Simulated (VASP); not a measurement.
# LiCuOF (P4/mmm) in VASP: further runs

Runs on LiCuOF. Level: LDA. Tasks: single point, relaxation of cell and atoms.

All numbers are computed with VASP 6.6.1; they aren't measurements. Logs are shortened: lines on timing, memory, paths and dates and some standing lists are left out, and cuts for length are marked.

## 1. Starting point

The structure is tetragonal, space group P4/mmm (No. 123). Conventional cell: a = 2.694 Å, b = 2.694 Å, c = 4.211 Å, α = 90.00°, β = 90.00°, γ = 90.00°. Li (site symmetry 4/mmm) has 4 F at 1.91 Å and 2 O at 2.11 Å as nearest neighbours. Around Cu (site symmetry 4/mmm) lie 4 O at 1.91 Å and 2 F at 2.11 Å. Around O (site symmetry 4/mmm) lie 4 Cu at 1.91 Å and 2 Li at 2.11 Å. Around F (site symmetry 4/mmm) lie 4 Li at 1.91 Å and 2 Cu at 2.11 Å.

The cell comes from a database or a generator and needn't be the stable form of this composition.

## 2. Single point, LDA

Contents of INCAR:

```
PREC     = Accurate       # precision mode
ENCUT    = 520            # plane-wave cutoff, eV
EDIFF    = 1E-7           # SCF threshold, eV
ISMEAR   = -1             # smearing method
SIGMA    = 0.1            # smearing width, eV
LREAL    = False          # projectors in reciprocal space
LASPH    = True           # aspherical terms in the spheres
NELM     = 100            # most SCF steps
ALGO     = Fast           # electronic algorithm
ISIF     = 2              # what is computed and relaxed
LWAVE    = False          # write WAVECAR
LCHARG   = False          # write CHGCAR
NBANDS   = 22             # bands
```

Contents of KPOINTS:

```
regular mesh
0
Gamma
  8 8 4
```

Contents of POSCAR:

```
LiCuOF
1.0
    2.6941595255      0.0000000000      0.0000000000
    0.0000000000      2.6941595255      0.0000000000
    0.0000000000      0.0000000000      4.2110338195
Li Cu O F
1 1 1 1
Direct
    0.5000000000      0.5000000000      0.5000000000
    0.0000000000      0.0000000000      0.0000000000
    0.5000000000      0.5000000000      0.0000000000
    0.0000000000      0.0000000000      0.5000000000
```

Potentials or basis: VASP PAW LDA potentials, release 64 (Li_sv, Cu, O, F).

Started as:

```console
> cat potpaw_LDA.64/Li_sv/POTCAR potpaw_LDA.64/Cu/POTCAR potpaw_LDA.64/O/POTCAR potpaw_LDA.64/F/POTCAR > POTCAR
> mpirun -np 1 vasp_std > vasp.out
```

OUTCAR:

```text
PREC = Accurate
   ENCUT = 520
   EDIFF = 1E-7
   ISMEAR = -1
   LREAL = False
   LASPH = True
   NELM = 100
   ISIF = 2

 ion  position               nearest neighbor table
   1  0.500  0.500  0.500-   4 1.91   4 1.91   4 1.91   4 1.91   3 2.11   3 2.11
   2  0.000  0.000  0.000-   3 1.91   3 1.91   3 1.91   3 1.91   4 2.11   4 2.11
   3  0.500  0.500  0.000-   2 1.91   2 1.91   2 1.91   2 1.91   1 2.11   1 2.11
   4  0.000  0.000  0.500-   1 1.91   1 1.91   1 1.91   1 1.91   2 2.11   2 2.11

  LATTYP: Found a simple tetragonal cell.
 ALAT       =     2.6941595255
 C/A-ratio  =     1.5630231913

  Lattice vectors:

 A1 = (   2.6941595255,   0.0000000000,   0.0000000000)
 A2 = (   0.0000000000,   2.6941595255,   0.0000000000)
 A3 = (   0.0000000000,   0.0000000000,   4.2110338195)

Analysis of symmetry for initial positions (statically):
=====================================================================
 Subroutine PRICEL returns:
 Original cell was already a primitive cell.

 Routine SETGRP: Setting up the symmetry group for a
 simple tetragonal supercell.

 Subroutine GETGRP returns: Found 16 space group operations
 (whereof 16 operations were pure point group operations)
 out of a pool of 16 trial point group operations.

The static configuration has the point symmetry D_4h.

Analysis of symmetry for dynamics (positions and initial velocities):
=====================================================================
 Subroutine PRICEL returns:
 Original cell was already a primitive cell.

 Routine SETGRP: Setting up the symmetry group for a
 simple tetragonal supercell.

 Subroutine GETGRP returns: Found 16 space group operations
 (whereof 16 operations were pure point group operations)
 out of a pool of 16 trial point group operations.

The dynamic configuration has the point symmetry D_4h.

 Subroutine INISYM returns: Found 16 space group operations
 (whereof 16 operations are pure point group operations),
 and found     1 'primitive' translations

----------------------------------------------------------------------------------------

                                     Primitive cell

  volume of cell :      30.5658

  direct lattice vectors                    reciprocal lattice vectors
     2.694159525  0.000000000  0.000000000     0.371173270  0.000000000  0.000000000
     0.000000000  2.694159525  0.000000000     0.000000000  0.371173270  0.000000000
     0.000000000  0.000000000  4.211033819     0.000000000  0.000000000  0.237471377

  length of vectors
     2.694159525  2.694159525  4.211033819     0.371173270  0.371173270  0.237471377

  position of ions in fractional coordinates (direct lattice)
     0.500000000  0.500000000  0.500000000
     0.000000000  0.000000000  0.000000000
     0.500000000  0.500000000  0.000000000
     0.000000000  0.000000000  0.500000000

  ion indices of the primitive-cell ions
   primitive index   ion index
                 1           1
                 2           2
                 3           3
                 4           4

----------------------------------------------------------------------------------------

 KPOINTS: regular mesh

Automatic generation of k-mesh.
 Grid dimensions read from file:
 generate k-points for:    8    8    4

 Generating k-lattice:

  Cartesian coordinates                     Fractional coordinates (reciprocal lattice)
     0.046396659  0.000000000  0.000000000     0.125000000  0.000000000  0.000000000
     0.000000000  0.046396659  0.000000000     0.000000000  0.125000000  0.000000000
     0.000000000  0.000000000  0.059367844     0.000000000  0.000000000  0.250000000

  Length of vectors
     0.046396659  0.046396659  0.059367844

  Shift w.r.t. Gamma in fractional coordinates (k-lattice)
     0.000000000  0.000000000  0.000000000

 Subroutine IBZKPT returns following result:
 ===========================================

 Found     45 irreducible k-points:

 Following reciprocal coordinates:
            Coordinates               Weight
  0.000000  0.000000  0.000000      1.000000
  0.125000  0.000000  0.000000      4.000000
  0.250000  0.000000  0.000000      4.000000
  0.375000  0.000000  0.000000      4.000000
  0.500000  0.000000  0.000000      2.000000
  0.125000  0.125000  0.000000      4.000000
[... 16 lines left out ...]
  0.375000  0.125000  0.250000     16.000000
  0.500000  0.125000  0.250000      8.000000
 [... further k-points ...]
   k-points           NKPTS =     45   k-points in BZ     NKDIM =     45   number of bands    NBANDS=     22
   number of dos      NEDOS =    301   number of ions     NIONS =      4
   total plane-waves  NPLWV =  12800
   dimension x,y,z NGX =    20 NGY =   20 NGZ =   32
   dimension x,y,z NGXF=    40 NGYF=   40 NGZF=   64
   ions per type =               1   1   1   1
   NGX,Y,Z   is equivalent  to a cutoff of  12.34, 12.34, 12.63 a.u.
   NGXF,Y,Z  is equivalent  to a cutoff of  24.68, 24.68, 25.27 a.u.
 SYSTEM =  unknown system
   PREC   = accura    normal or accurate (medium, high low for compatibility)
   ISTART =      0    job   : 0-new  1-cont  2-samecut
   ICHARG =      2    charge: 1-file 2-atom 10-const
   ISPIN  =      1    spin polarized calculation?
   LNONCOLLINEAR =      F non collinear calculations
   LSORBIT =      F    spin-orbit coupling
   LASPH  =      T    aspherical Exc in radial PAW
   ENCUT  =  520.0 eV  38.22 Ry    6.18 a.u.   5.01  5.01  7.83*2*pi/ulx,y,z
   NELM   =    100;   NELMIN=  2; NELMDL= -5     # of ELM steps
   EDIFF  = 0.1E-06   stopping-criterion for ELM
   LREAL  =      F    real-space projection
   EDIFFG = 0.1E-05   stopping-criterion for IOM
   NSW    =      0    number of steps for IOM
   IBRION =     -1    ionic relax: 0-MD 1-quasi-New 2-CG
   NFREE  =      0    steps in history (QN), initial steepest desc. (CG)
   ISIF   =      2    stress and relaxation
   ISYM   =      2    0-nonsym 1-usesym 2-fastsym
   POTIM  = 0.5000    time-step for ionic-motion
   TEBEG  =    0.0;   TEEND  =   0.0 temperature during run
   PSTRESS=    0.0 pullay stress
   NELECT =      27.0000    total number of electrons
   NUPDOWN=      -1.0000    fix difference up-down
   EMIN   =  10.00;   EMAX   =-10.00  energy-range for DOS
   EFERMI =   0.00;   METHOD = LEGACY
   ISMEAR =    -1;   SIGMA  =   0.10  broadening in eV -4-tet -1-fermi 0-gaus
   EFERMI_NEDOS =   21; number of points for ismear=-14 and -15
   IALGO  =     68    algorithm
   IMIX   =      4    mixing-type and parameters
     AMIX     =   0.40;   BMIX     =  1.00
     AMIX_MAG =   1.60;   BMIX_MAG =  1.00
  volume/ion in A,a.u.               =       7.64        51.57
  Fermi-wavevector in a.u.,A,eV,Ry     =   1.570788  2.968359 33.570684  2.467376
  Thomas-Fermi vector in A             =   2.672469
   LORBIT       =      0    0 simple, 1 ext, 2 COOP (PROOUT), +10 PAW based schemes
   GGA     = CA    functional components
   LHFCALC =     F    Hartree Fock is set to
   AEXX    =    0.0000 exact exchange contribution
   IVDW    =     0    specifies the selected vdW correction
   LEPSILON=     F    determine dielectric tensor
   LRPA    =     F    only Hartree local field effects (RPA)
 non-spin polarized calculation
 RMM-DIIS sequential band-by-band and
  energy-cutoff  :      520.00
  volume of cell :       30.57
 maximum number of plane-waves:       848
   NGX = 11   NGY = 11   NGZ = 15

 number of electron      26.9999989 magnetization

 Free energy of the ion-electron system (eV)
  ---------------------------------------------------
  ext. energy  EPLUGINS =         0.00000000
  ---------------------------------------------------
  free energy    TOTEN  =       -21.42248994 eV

  energy without entropy =      -21.37164316  energy(sigma->0) =      -21.39706655

 E-fermi :   6.1185     XC(G=0): -12.6481

 val. band max:        6.1019557125   @ k =   0.5000   0.1250   0.5000
 cond. band min:       6.1501645682   @ k =   0.3750   0.0000   0.5000
 fundamental gap:      0.0482088557
 Fermi energy:         6.1184798266

 k-point     1 :       0.0000    0.0000    0.0000
  band No.  band energies     occupation
      1     -37.6490      2.00000
      2     -18.1665      2.00000
      3     -13.5434      2.00000
      4      -1.9384      2.00000
      5       0.8110      2.00000
      6       0.8110      2.00000
[... 14 lines left out ...]
     21      26.1582      0.00000
     22      26.2543      0.00000

 k-point     2 :       0.1250    0.0000    0.0000
  band No.  band energies     occupation
      1     -37.6417      2.00000
      2     -18.1386      2.00000
      3     -13.4096      2.00000
      4      -1.7954      2.00000
      5       0.4289      2.00000
      6       0.8239      2.00000
[... 14 lines left out ...]
     21      24.4044      0.00000
     22      25.8125      0.00000

 k-point     3 :       0.2500    0.0000    0.0000
  band No.  band energies     occupation
      1     -37.6239      2.00000
      2     -18.0709      2.00000
      3     -13.0610      2.00000
      4      -1.3892      2.00000
      5      -0.6328      2.00000
      6       0.2849      2.00000
[... 14 lines left out ...]
     21      23.2539      0.00000
     22      27.2471      0.00000
[... 476 lines left out ...]
 k-point    23 :       0.3750    0.1250    0.2500
  band No.  band energies     occupation
      1     -37.6002      2.00000
      2     -17.9258      2.00000
      3     -12.6389      2.00000
      4      -2.0070      2.00000
      5      -1.0266      2.00000
      6      -0.5160      2.00000
[... 14 lines left out ...]
     21      21.7625      0.00000
     22      23.2579      0.00000

 k-point    24 :       0.5000    0.1250    0.2500
  band No.  band energies     occupation
      1     -37.5932      2.00000
      2     -17.8955      2.00000
      3     -12.4654      2.00000
      4      -2.3714      2.00000
      5      -1.2570      2.00000
      6      -0.4103      2.00000
[... 14 lines left out ...]
     21      21.5618      0.00000
     22      23.1901      0.00000

 [... further k-points ...]

------------------------ aborting loop because EDIFF is reached ----------------------------------------

  FORCE on cell =-STRESS in cart. coord.  units (eV):
  Direction    XX          YY          ZZ          XY          YZ          ZX
  --------------------------------------------------------------------------------------
  -------------------------------------------------------------------------------------
  Total        3.9933471      3.9933471      3.8020725      0.0000000     -0.0000000      0.0000000
  in kB      209.3207581    209.3207581    199.2946448      0.0000000     -0.0000000      0.0000000
  external PRESSURE =     205.9787203 kB  Pullay stress =       0.0000000 kB

 VOLUME and BASIS-vectors are now :
 -----------------------------------------------------------------------------
  energy-cutoff  :      520.00
  volume of cell :       30.57
      direct lattice vectors                 reciprocal lattice vectors
     2.694159525  0.000000000  0.000000000     0.371173270  0.000000000  0.000000000
     0.000000000  2.694159525  0.000000000     0.000000000  0.371173270  0.000000000
     0.000000000  0.000000000  4.211033819     0.000000000  0.000000000  0.237471377

 POSITION                                       TOTAL-FORCE (eV/Angst)
 -----------------------------------------------------------------------------------
      1.34708      1.34708      2.10552         0.000000      0.000000      0.000000
      0.00000      0.00000      0.00000         0.000000      0.000000      0.000000
      1.34708      1.34708      0.00000         0.000000      0.000000      0.000000
      0.00000      0.00000      2.10552         0.000000      0.000000      0.000000
 -----------------------------------------------------------------------------------
    total drift:                                0.000000     -0.000000     -0.000000

  FREE ENERGIE OF THE ION-ELECTRON SYSTEM (eV)
  ---------------------------------------------------
  free  energy   TOTEN  =       -21.4224899433 eV

  energy  without entropy=      -21.3716431643  energy(sigma->0) =      -21.39706655
```

Wall time 29 s (1 thread of Intel Xeon Platinum 8259CL at 2.50GHz (Skylake/Cascade Lake), shared host); peak memory 0.15 GiB.

What came out:

```yaml
Free_energy: -21.4225 eV
Band_gap_on_the_k_mesh: none (metal or under the smearing width)
```

Levels at points of the mesh, in eV from the Fermi level:
| k point | band 11 | band 12 | band 13 | band 14 | band 15 | band 16 | band 17 | band 18 |
| --- | --- | --- | --- | --- | --- | --- | --- | --- |
| (0.00, 0.00, 0.00) | -2.68 | -2.22 | -2.22 | -2.09 | 3.77 | 10.60 | 11.06 | 13.40 |
| (0.50, 0.00, 0.00) | -2.10 | -1.36 | -0.68 | 1.80 | 8.18 | 8.95 | 9.76 | 11.65 |
| (0.50, 0.50, 0.00) | -2.94 | -1.97 | -1.84 | -1.41 | 6.98 | 11.85 | 11.85 | 12.15 |
| (0.00, 0.00, 0.50) | -2.68 | -2.00 | -2.00 | -0.91 | 5.72 | 7.95 | 12.43 | 14.27 |
| (0.50, 0.00, 0.50) | -1.90 | -0.59 | 0.10 | 1.80 | 5.69 | 7.00 | 11.43 | 13.54 |
| (0.50, 0.50, 0.50) | -2.49 | -1.84 | -1.42 | -1.06 | 8.66 | 11.47 | 11.47 | 12.19 |

Caveat: the k mesh is coarse (spacing up to 0.37 Å⁻¹), so the values aren't converged; the cutoff is under 1.25 times the usual one of these potentials, so pressure, stress and relaxed cells hold a basis-set (Pulay) error; an odd number of electrons without spin polarisation forces a metal; a magnetic or distorted state may lie lower; the run has no spin polarisation; semilocal functionals often make such compounds metallic where correlation or magnetic order opens a gap, which also shifts bond lengths. With open d or f shells a metallic result of LDA can be an artefact of self-interaction; +U or a hybrid may open a gap.

(Continued in part 2 of 2.)
